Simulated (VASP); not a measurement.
# ZrZn in VASP: a series of runs

Runs on ZrZn. Level: PBEsol. Tasks: single point.

Everything below comes from runs of VASP 6.6.1. Logs are shortened: lines on timing, memory, paths and dates and some standing lists are left out, and cuts for length are marked.

## Step 1: The cell of the first run

The structure is cubic, space group Pm-3m (No. 221). The conventional cell has a = 3.336 Å, b = 3.336 Å, c = 3.336 Å, α = 90.00°, β = 90.00°, γ = 90.00°. Zr (site symmetry m-3m) has 8 Zn at 2.89 Å and 6 Zr at 3.34 Å within 3.8 Å. Within 3.8 Å of Zn (site symmetry m-3m) lie 8 Zr at 2.89 Å and 6 Zn at 3.34 Å.

## Step 2: Single point, PBEsol

File INCAR:

```
PREC = Accurate ; ENCUT = 520
EDIFF = 1E-6 ; ISMEAR = -1
SIGMA = 0.1 ; LREAL = False
LASPH = True ; NELM = 60
ALGO = Normal ; ISIF = 2
LWAVE = False ; LCHARG = False
GGA = PS ; NBANDS = 19
```

File KPOINTS:

```
Automatic mesh
0
Gamma
  10 10 10
```

File POSCAR:

```
ZrZn
1.0
    3.3360000000      0.0000000000      0.0000000000
    0.0000000000      3.3360000000      0.0000000000
    0.0000000000      0.0000000000      3.3360000000
Zr Zn
1 1
Direct
    0.5000000000      0.5000000000      0.5000000000
    0.0000000000      0.0000000000      0.0000000000
```

Potentials or basis: VASP PAW PBE potentials, release 64 (Zr_sv, Zn).

Run with:

```
$ cat potpaw_PBE.64/Zr_sv/POTCAR potpaw_PBE.64/Zn/POTCAR > POTCAR
$ mpirun -np 1 vasp_std > vasp.out
```

OUTCAR:

```text
PREC = Accurate
   ENCUT = 520
   EDIFF = 1E-6
   ISMEAR = -1
   LREAL = False
   LASPH = True
   NELM = 60
   ISIF = 2
   GGA = PS

 ion  position               nearest neighbor table
   1  0.500  0.500  0.500-   2 2.89   2 2.89   2 2.89   2 2.89   2 2.89   2 2.89   2 2.89   2 2.89

   2  0.000  0.000  0.000-   1 2.89   1 2.89   1 2.89   1 2.89   1 2.89   1 2.89   1 2.89   1 2.89

  LATTYP: Found a simple cubic cell.
 ALAT       =     3.3360000000

  Lattice vectors:

 A1 = (   3.3360000000,   0.0000000000,   0.0000000000)
 A2 = (   0.0000000000,   3.3360000000,   0.0000000000)
 A3 = (   0.0000000000,   0.0000000000,   3.3360000000)

Analysis of symmetry for initial positions (statically):
=====================================================================
 Subroutine PRICEL returns:
 Original cell was already a primitive cell.

 Routine SETGRP: Setting up the symmetry group for a
 simple cubic supercell.

 Subroutine GETGRP returns: Found 48 space group operations
 (whereof 48 operations were pure point group operations)
 out of a pool of 48 trial point group operations.

The static configuration has the point symmetry O_h .

Analysis of symmetry for dynamics (positions and initial velocities):
=====================================================================
 Subroutine PRICEL returns:
 Original cell was already a primitive cell.

 Routine SETGRP: Setting up the symmetry group for a
 simple cubic supercell.

 Subroutine GETGRP returns: Found 48 space group operations
 (whereof 48 operations were pure point group operations)
 out of a pool of 48 trial point group operations.

The dynamic configuration has the point symmetry O_h .

 Subroutine INISYM returns: Found 48 space group operations
 (whereof 48 operations are pure point group operations),
 and found     1 'primitive' translations

----------------------------------------------------------------------------------------

                                     Primitive cell

  volume of cell :      37.1260

  direct lattice vectors                    reciprocal lattice vectors
     3.336000000  0.000000000  0.000000000     0.299760192  0.000000000  0.000000000
[... 73 lines left out ...]
   ions per type =               1   1
   NGX,Y,Z   is equivalent  to a cutoff of  13.95, 13.95, 13.95 a.u.
   NGXF,Y,Z  is equivalent  to a cutoff of  27.91, 27.91, 27.91 a.u.
 SYSTEM =  unknown system
   PREC   = accura    normal or accurate (medium, high low for compatibility)
   ISTART =      0    job   : 0-new  1-cont  2-samecut
   ICHARG =      2    charge: 1-file 2-atom 10-const
   ISPIN  =      1    spin polarized calculation?
   LNONCOLLINEAR =      F non collinear calculations
   LSORBIT =      F    spin-orbit coupling
   LASPH  =      T    aspherical Exc in radial PAW
   ENCUT  =  520.0 eV  38.22 Ry    6.18 a.u.   6.20  6.20  6.20*2*pi/ulx,y,z
   NELM   =     60;   NELMIN=  2; NELMDL= -5     # of ELM steps
   EDIFF  = 0.1E-05   stopping-criterion for ELM
   LREAL  =      F    real-space projection
   EDIFFG = 0.1E-04   stopping-criterion for IOM
   NSW    =      0    number of steps for IOM
   IBRION =     -1    ionic relax: 0-MD 1-quasi-New 2-CG
   NFREE  =      0    steps in history (QN), initial steepest desc. (CG)
   ISIF   =      2    stress and relaxation
   ISYM   =      2    0-nonsym 1-usesym 2-fastsym
   POTIM  = 0.5000    time-step for ionic-motion
   TEBEG  =    0.0;   TEEND  =   0.0 temperature during run
   PSTRESS=    0.0 pullay stress
   NELECT =      24.0000    total number of electrons
   NUPDOWN=      -1.0000    fix difference up-down
   EMIN   =  10.00;   EMAX   =-10.00  energy-range for DOS
   EFERMI =   0.00;   METHOD = LEGACY
   ISMEAR =    -1;   SIGMA  =   0.10  broadening in eV -4-tet -1-fermi 0-gaus
   EFERMI_NEDOS =   21; number of points for ismear=-14 and -15
   IALGO  =     38    algorithm
   IMIX   =      4    mixing-type and parameters
     AMIX     =   0.40;   BMIX     =  1.00
     AMIX_MAG =   1.60;   BMIX_MAG =  1.00
  volume/ion in A,a.u.               =      18.56       125.27
  Fermi-wavevector in a.u.,A,eV,Ry     =   1.415530  2.674965 27.262352  2.003726
  Thomas-Fermi vector in A             =   2.536959
   LORBIT       =      0    0 simple, 1 ext, 2 COOP (PROOUT), +10 PAW based schemes
   GGA     = PS    functional components
   LHFCALC =     F    Hartree Fock is set to
   AEXX    =    0.0000 exact exchange contribution
   IVDW    =     0    specifies the selected vdW correction
   LEPSILON=     F    determine dielectric tensor
   LRPA    =     F    only Hartree local field effects (RPA)
 non-spin polarized calculation
  energy-cutoff  :      520.00
  volume of cell :       37.13
 maximum number of plane-waves:      1021
 NGX is ok and might be reduce to    28
   NGX = 13   NGY = 13   NGZ = 13

 number of electron      23.9999992 magnetization

 Free energy of the ion-electron system (eV)
  ---------------------------------------------------
  ext. energy  EPLUGINS =         0.00000000
  ---------------------------------------------------
  free energy    TOTEN  =       -11.25821324 eV

  energy without entropy =      -11.23159697  energy(sigma->0) =      -11.24490510

 E-fermi :   6.6605     XC(G=0): -11.5893

 val. band max:        6.5496019730   @ k =   0.5000   0.2000   0.0000
 cond. band min:       6.6956726888   @ k =   0.5000   0.3000   0.0000
 fundamental gap:      0.1460707158
 Fermi energy:         6.6605140708

 k-point     1 :       0.0000    0.0000    0.0000
  band No.  band energies     occupation
      1     -42.1578      2.00000
      2     -20.0441      2.00000
      3     -20.0441      2.00000
      4     -20.0441      2.00000
      5      -1.2260      2.00000
      6      -0.6249      2.00000
[... 505 lines left out ...]
      6      -0.4285      2.00000
[... 11 lines left out ...]
     18      15.1276      0.00000
     19      17.3914      0.00000

 [... further k-points ...]
[... 5 lines left out ...]
  --------------------------------------------------------------------------------------
  -------------------------------------------------------------------------------------
  Total       -0.9282374     -0.9282374     -0.9282374     -0.0000000      0.0000000     -0.0000000
  in kB      -40.0582096    -40.0582096    -40.0582096     -0.0000000      0.0000000     -0.0000000
  external PRESSURE =     -40.0582096 kB  Pullay stress =       0.0000000 kB

 VOLUME and BASIS-vectors are now :
 -----------------------------------------------------------------------------
  energy-cutoff  :      520.00
  volume of cell :       37.13
      direct lattice vectors                 reciprocal lattice vectors
     3.336000000  0.000000000  0.000000000     0.299760192  0.000000000  0.000000000
     0.000000000  3.336000000  0.000000000     0.000000000  0.299760192  0.000000000
     0.000000000  0.000000000  3.336000000     0.000000000  0.000000000  0.299760192

 POSITION                                       TOTAL-FORCE (eV/Angst)
 -----------------------------------------------------------------------------------
      1.66800      1.66800      1.66800         0.000000      0.000000      0.000000
      0.00000      0.00000      0.00000         0.000000      0.000000      0.000000
 -----------------------------------------------------------------------------------
    total drift:                               -0.000000      0.000000      0.000000

  FREE ENERGIE OF THE ION-ELECTRON SYSTEM (eV)
  ---------------------------------------------------
  free  energy   TOTEN  =       -11.2582132362 eV

  energy  without entropy=      -11.2315969655  energy(sigma->0) =      -11.24490510
```

OSZICAR:

```text
N       E                     dE             d eps       ncg     rms          rms(c)
DAV:   1     0.186765706972E+03    0.18677E+03   -0.12808E+04  2136   0.161E+03
DAV:   2     0.145543544705E+01   -0.18531E+03   -0.18023E+03  2188   0.364E+02
DAV:   3    -0.113659087739E+02   -0.12821E+02   -0.12658E+02  3264   0.918E+01
DAV:   4    -0.119906907830E+02   -0.62478E+00   -0.61931E+00  2812   0.127E+01
DAV:   5    -0.119999012632E+02   -0.92105E-02   -0.92083E-02  2706   0.168E+00    0.113E+01
DAV:   6    -0.113398318540E+02    0.66007E+00   -0.16493E+00  2663   0.190E+01    0.466E+00
DAV:   7    -0.112670334817E+02    0.72798E-01   -0.35058E-01  2878   0.548E+00    0.111E+00
DAV:   8    -0.112599046737E+02    0.71288E-02   -0.33132E-02  2506   0.254E+00    0.710E-01
DAV:   9    -0.112582889027E+02    0.16158E-02   -0.81682E-03  2493   0.926E-01    0.570E-02
DAV:  10    -0.112582052515E+02    0.83651E-04   -0.56432E-04  2633   0.202E-01    0.435E-02
DAV:  11    -0.112582129961E+02   -0.77446E-05   -0.23055E-05  2971   0.625E-02    0.740E-03
DAV:  12    -0.112582132362E+02   -0.24010E-06   -0.21124E-06  2254   0.198E-02
   1 F= -.11258213E+02 E0= -.11244905E+02  d E =-.266163E-01
```

stdout:

```text
POSCAR found type information on POSCAR ZrZn
 POSCAR found :  2 types and       2 ions
 scaLAPACK will be used
 -----------------------------------------------------------------------------
|                                                                             |
|                                                                             |
|     You enforced a specific xc type in the INCAR file but a different       |
|     I HOPE YOU KNOW WHAT YOU ARE DOING!                                     |
|                                                                             |
 -----------------------------------------------------------------------------

 LDA part: xc-table for (Slater+PW92), standard interpolation
 POSCAR, INCAR and KPOINTS ok, starting setup
 FFT: planning ... GRIDC
 FFT: planning ... GRID_SOFT
 FFT: planning ... GRID
 WAVECAR not read
 entering main loop
```

Wall time 32 s (1 thread of Intel Xeon 8259CL, shared host); peak memory 0.18 GiB.

What came out:

```
Free energy            : -11.2582 eV
Pressure               : -4.0 GPa
Band gap on the k mesh : zero (bands 12 and 13 overlap by 0.32 eV)
```

Caveat: the cell stands under tension; the PAW data sets were made with another functional, which shifts forces and pressure a little.

## Step 3: Single point, PBEsol

File INCAR:

```
PREC = Accurate
ENCUT = 520
EDIFF = 1E-6
ISMEAR = -1
SIGMA = 0.1
LREAL = F
LASPH = T
NELM = 100
ALGO = Normal
ISIF = 2
LWAVE = F
LCHARG = F
GGA = PS
NBANDS = 19
```

File KPOINTS:

```
regular mesh
0
Gamma
  10 10 10
```

File POSCAR:

```
ZrZn
1.0
    3.3360000000     -0.0166800000     -0.0166800000
   -0.0166800000      3.3360000000     -0.0166800000
   -0.0166800000     -0.0166800000      3.3360000000
Zr Zn
1 1
Direct
    0.5000000000      0.5000000000      0.5000000000
    0.0000000000      0.0000000000      0.0000000000
```

Potentials or basis: VASP PAW PBE potentials, release 64 (Zr_sv, Zn).

Run with:

```
$ cat potpaw_PBE.64/Zr_sv/POTCAR potpaw_PBE.64/Zn/POTCAR > POTCAR
$ mpirun -np 1 vasp_std > vasp.out
```

OUTCAR:

```text
PREC = Accurate
   ENCUT = 520
   EDIFF = 1E-6
   ISMEAR = -1
   LREAL = F
   LASPH = T
   NELM = 100
   ISIF = 2
   GGA = PS

 ion  position               nearest neighbor table
   1  0.500  0.500  0.500-   2 2.86   2 2.86   2 2.90   2 2.90   2 2.90   2 2.90   2 2.90   2 2.90

   2  0.000  0.000  0.000-   1 2.86   1 2.86   1 2.90   1 2.90   1 2.90   1 2.90   1 2.90   1 2.90

  LATTYP: Found a trigonal (rhomboedric) cell.
 ALAT       =     3.3360833990
 COS(alpha) =    -0.0099745013

  Lattice vectors:

 A1 = (   3.3360000000,  -0.0166800000,  -0.0166800000)
 A2 = (  -0.0166800000,   3.3360000000,  -0.0166800000)
 A3 = (  -0.0166800000,  -0.0166800000,   3.3360000000)

Analysis of symmetry for initial positions (statically):
=====================================================================
 Subroutine PRICEL returns:
 Original cell was already a primitive cell.

 Routine SETGRP: Setting up the symmetry group for a
 trigonal (rhombohedral) supercell.

 Subroutine GETGRP returns: Found 12 space group operations
 (whereof 12 operations were pure point group operations)
 out of a pool of 12 trial point group operations.

The static configuration has the point symmetry D_3d.

Analysis of symmetry for dynamics (positions and initial velocities):
=====================================================================
 Subroutine PRICEL returns:
 Original cell was already a primitive cell.

 Routine SETGRP: Setting up the symmetry group for a
 trigonal (rhombohedral) supercell.

 Subroutine GETGRP returns: Found 12 space group operations
 (whereof 12 operations were pure point group operations)
 out of a pool of 12 trial point group operations.

The dynamic configuration has the point symmetry D_3d.

 Subroutine INISYM returns: Found 12 space group operations
 (whereof 12 operations are pure point group operations),
 and found     1 'primitive' translations
[... 103 lines left out ...]
   POTIM  = 0.5000    time-step for ionic-motion
   TEBEG  =    0.0;   TEEND  =   0.0 temperature during run
   PSTRESS=    0.0 pullay stress
   NELECT =      24.0000    total number of electrons
   NUPDOWN=      -1.0000    fix difference up-down
   EMIN   =  10.00;   EMAX   =-10.00  energy-range for DOS
   EFERMI =   0.00;   METHOD = LEGACY
   ISMEAR =    -1;   SIGMA  =   0.10  broadening in eV -4-tet -1-fermi 0-gaus
   EFERMI_NEDOS =   21; number of points for ismear=-14 and -15
   IALGO  =     38    algorithm
   IMIX   =      4    mixing-type and parameters
     AMIX     =   0.40;   BMIX     =  1.00
     AMIX_MAG =   1.60;   BMIX_MAG =  1.00
  volume/ion in A,a.u.               =      18.56       125.26
  Fermi-wavevector in a.u.,A,eV,Ry     =   1.415566  2.675032 27.263720  2.003827
  Thomas-Fermi vector in A             =   2.536991
   LORBIT       =      0    0 simple, 1 ext, 2 COOP (PROOUT), +10 PAW based schemes
   GGA     = PS    functional components
   LHFCALC =     F    Hartree Fock is set to
   AEXX    =    0.0000 exact exchange contribution
   IVDW    =     0    specifies the selected vdW correction
   LEPSILON=     F    determine dielectric tensor
   LRPA    =     F    only Hartree local field effects (RPA)
 non-spin polarized calculation
  energy-cutoff  :      520.00
  volume of cell :       37.12
 maximum number of plane-waves:      1010
 NGX is ok and might be reduce to    28
   NGX = 13   NGY = 13   NGZ = 13

 number of electron      23.9999993 magnetization

 Free energy of the ion-electron system (eV)
  ---------------------------------------------------
  ext. energy  EPLUGINS =         0.00000000
  ---------------------------------------------------
  free energy    TOTEN  =       -11.25584863 eV

  energy without entropy =      -11.22913184  energy(sigma->0) =      -11.24249023

 E-fermi :   6.6618     XC(G=0): -11.5896

 val. band max:        6.5527528568   @ k =   0.5000   0.2000   0.1000
 cond. band min:       6.6909897563   @ k =   0.5000   0.3000  -0.0000
 fundamental gap:      0.1382368995
 Fermi energy:         6.6617889026

 k-point     1 :       0.0000    0.0000    0.0000
  band No.  band energies     occupation
      1     -42.1564      2.00000
      2     -20.0527      2.00000
      3     -20.0378      2.00000
      4     -20.0378      2.00000
      5      -1.2257      2.00000
      6      -0.6257      2.00000
[... 505 lines left out ...]
      6      -0.5081      2.00000
[... 11 lines left out ...]
     18      15.5538      0.00000
     19      16.5162      0.00000

 [... further k-points ...]
[... 5 lines left out ...]
  --------------------------------------------------------------------------------------
  -------------------------------------------------------------------------------------
  Total       -0.9224150     -0.9224150     -0.9224150      0.1643156      0.1643156      0.1643156
  in kB      -39.8099389    -39.8099389    -39.8099389      7.0915935      7.0915935      7.0915935
  external PRESSURE =     -39.8099389 kB  Pullay stress =       0.0000000 kB

 VOLUME and BASIS-vectors are now :
 -----------------------------------------------------------------------------
  energy-cutoff  :      520.00
  volume of cell :       37.12
      direct lattice vectors                 reciprocal lattice vectors
     3.336000000 -0.016680000 -0.016680000     0.299775256  0.001506408  0.001506408
    -0.016680000  3.336000000 -0.016680000     0.001506408  0.299775256  0.001506408
    -0.016680000 -0.016680000  3.336000000     0.001506408  0.001506408  0.299775256

 POSITION                                       TOTAL-FORCE (eV/Angst)
 -----------------------------------------------------------------------------------
      1.65132      1.65132      1.65132         0.000000     -0.000000      0.000000
      0.00000      0.00000      0.00000        -0.000000      0.000000      0.000000
 -----------------------------------------------------------------------------------
    total drift:                               -0.000000      0.000000      0.000000

  FREE ENERGIE OF THE ION-ELECTRON SYSTEM (eV)
  ---------------------------------------------------
  free  energy   TOTEN  =       -11.2558486301 eV

  energy  without entropy=      -11.2291318354  energy(sigma->0) =      -11.24249023
```

stdout:

```text
POSCAR found type information on POSCAR ZrZn
 POSCAR found :  2 types and       2 ions
 scaLAPACK will be used
 -----------------------------------------------------------------------------
|                                                                             |
|                                                                             |
|     You enforced a specific xc type in the INCAR file but a different       |
|     I HOPE YOU KNOW WHAT YOU ARE DOING!                                     |
|                                                                             |
 -----------------------------------------------------------------------------

 LDA part: xc-table for (Slater+PW92), standard interpolation
 POSCAR, INCAR and KPOINTS ok, starting setup
 FFT: planning ... GRIDC
 FFT: planning ... GRID_SOFT
 FFT: planning ... GRID
 WAVECAR not read
 entering main loop
```

Run time: 73 s. Hardware: 1 thread of Intel Xeon 8259CL, shared host; peak memory 0.22 GiB.

What came out:

```yaml
Free_energy: -11.2558 eV
Pressure: -4.0 GPa
Band_gap_on_the_k_mesh: zero (bands 12 and 13 overlap by 0.26 eV)
```

Levels at points of the mesh, in eV from the Fermi level:
| k point | band 9 | band 10 | band 11 | band 12 | band 13 | band 14 | band 15 | band 16 |
| --- | --- | --- | --- | --- | --- | --- | --- | --- |
| (0.00, 0.00, 0.00) | -6.95 | -6.95 | -0.89 | -0.89 | 3.41 | 3.44 | 3.44 | 5.45 |
| (0.50, 0.00, 0.00) | -6.92 | -4.26 | -4.08 | -0.61 | 0.65 | 0.73 | 3.50 | 5.06 |
| (0.50, 0.50, 0.00) | -6.74 | -4.37 | -0.44 | -0.34 | -0.23 | 2.03 | 2.05 | 4.77 |
| (0.50, 0.50, 0.50) | -6.74 | -2.73 | -2.73 | -2.68 | 0.35 | 4.91 | 4.91 | 5.69 |

Caveat: the cell stands under tension; the PAW data sets were made with another functional, which shifts forces and pressure a little.
